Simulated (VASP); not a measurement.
**MgSc2Se4: relaxation of cell and atoms with r2SCAN**

The system is MgSc2Se4.

```xyz
14
Lattice="0.0000 5.5877 5.5877 5.5877 0.0000 5.5877 5.5877 5.5877 0.0000" Properties=species:S:1:pos:R:3 pbc="T T T"
Mg    2.7939    2.7939    2.7939
Mg   11.1755   11.1755   11.1755
Sc    6.9847    4.1908    4.1908
Sc    4.1908    6.9847    4.1908
Sc    4.1908    4.1908    6.9847
Sc    6.9847    6.9847    6.9847
Se    4.2732    6.9023    6.9023
Se    6.9023    4.2732    6.9023
Se    6.9023    6.9023    4.2732
Se    4.2732    4.2732    4.2732
Se    9.6962    7.0670    7.0670
Se    7.0670    9.6962    7.0670
Se    7.0670    7.0670    9.6962
Se    9.6962    9.6962    9.6962
```

The cell comes from a database or a generator and needn't be the stable form of this composition.

* Program: VASP 6.6.1
* Task: relaxation of cell and atoms
* Functional: r2SCAN
* Potentials or basis: VASP PAW PBE potentials, release 64 (Mg, Sc_sv, Se)
* Cutoff: 600 eV
* k mesh: 4 × 4 × 4
* Occupations: gaussian, width 0.03 eV
* Spin: no spin polarisation
* Further INCAR settings: ALGO = Normal; EDIFF = 1e-07; IBRION = 2; EDIFFG = -0.005; NSW = 90; ISIF = 3

```yaml
Relaxed_volume: 24.96 Å³/atom
Relaxed_cell: a = 7.906 Å, b = 7.906 Å, c = 7.906 Å, α = 60.00°, β = 60.00°, γ = 60.00°
Space_group_after_relaxing_to_0.05_Å: Fd-3m (No. 227)
Energy_gained_by_relaxing: 0.0 meV/atom
Ionic_steps: 2
Pressure_after_relaxing: 0.0 GPa
Largest_force_after_relaxing: 0.004 eV/Å
Band_gap_on_the_k_mesh: 1.53 eV, direct
```

Forces in eV/Å, atoms in the order of the input:
```
Mg   0.000  0.000  0.000
Mg   0.000  0.000  0.000
Sc   0.000  0.000  0.000
Sc   0.000  0.000  0.000
Sc   0.000  0.000  0.000
Sc   0.000  0.000  0.000
Se   0.003 -0.003 -0.003
Se  -0.003  0.003 -0.003
Se  -0.003 -0.003  0.003
Se   0.003  0.003  0.003
Se  -0.003  0.003  0.003
Se   0.003 -0.003  0.003
Se   0.003  0.003 -0.003
Se  -0.003 -0.003 -0.003
```

Final structure:
```
CELL_PARAMETERS angstrom
0.00000 5.59009 5.59009
5.59009 0.00000 5.59009
5.59009 5.59009 0.00000
ATOMIC_POSITIONS crystal
Mg 0.25000 0.25000 0.25000
Mg 0.00000 0.00000 0.00000
Sc 0.12500 0.62500 0.62500
Sc 0.62500 0.12500 0.62500
Sc 0.62500 0.62500 0.12500
Sc 0.62500 0.62500 0.62500
Se 0.85290 0.38237 0.38237
Se 0.38237 0.85290 0.38237
Se 0.38237 0.38237 0.85290
Se 0.38237 0.38237 0.38237
Se 0.39710 0.86763 0.86763
Se 0.86763 0.39710 0.86763
Se 0.86763 0.86763 0.39710
Se 0.86763 0.86763 0.86763
```

Levels at points of the mesh, in eV from the valence-band top:
| k point | band 46 | band 47 | band 48 | band 49 | band 50 | band 51 |
| --- | --- | --- | --- | --- | --- | --- |
| (0.00, 0.00, 0.00) | 0.00 | 0.00 | 0.00 | 1.53 | 1.75 | 1.75 |
| (0.50, 0.00, 0.00) | -0.68 | -0.33 | -0.33 | 2.29 | 2.29 | 2.32 |
| (0.50, 0.50, 0.00) | -0.98 | -0.63 | -0.63 | 2.12 | 2.12 | 2.88 |

Wall time 7.8 min on 4 MPI ranks on Intel(R) Xeon(R) 6975P-C (Granite Rapids), on a shared host, peak memory 0.79 GiB a rank.

Caveat: the PAW data sets were made with another functional, which shifts forces and pressure a little. A k mesh can miss the band edges.
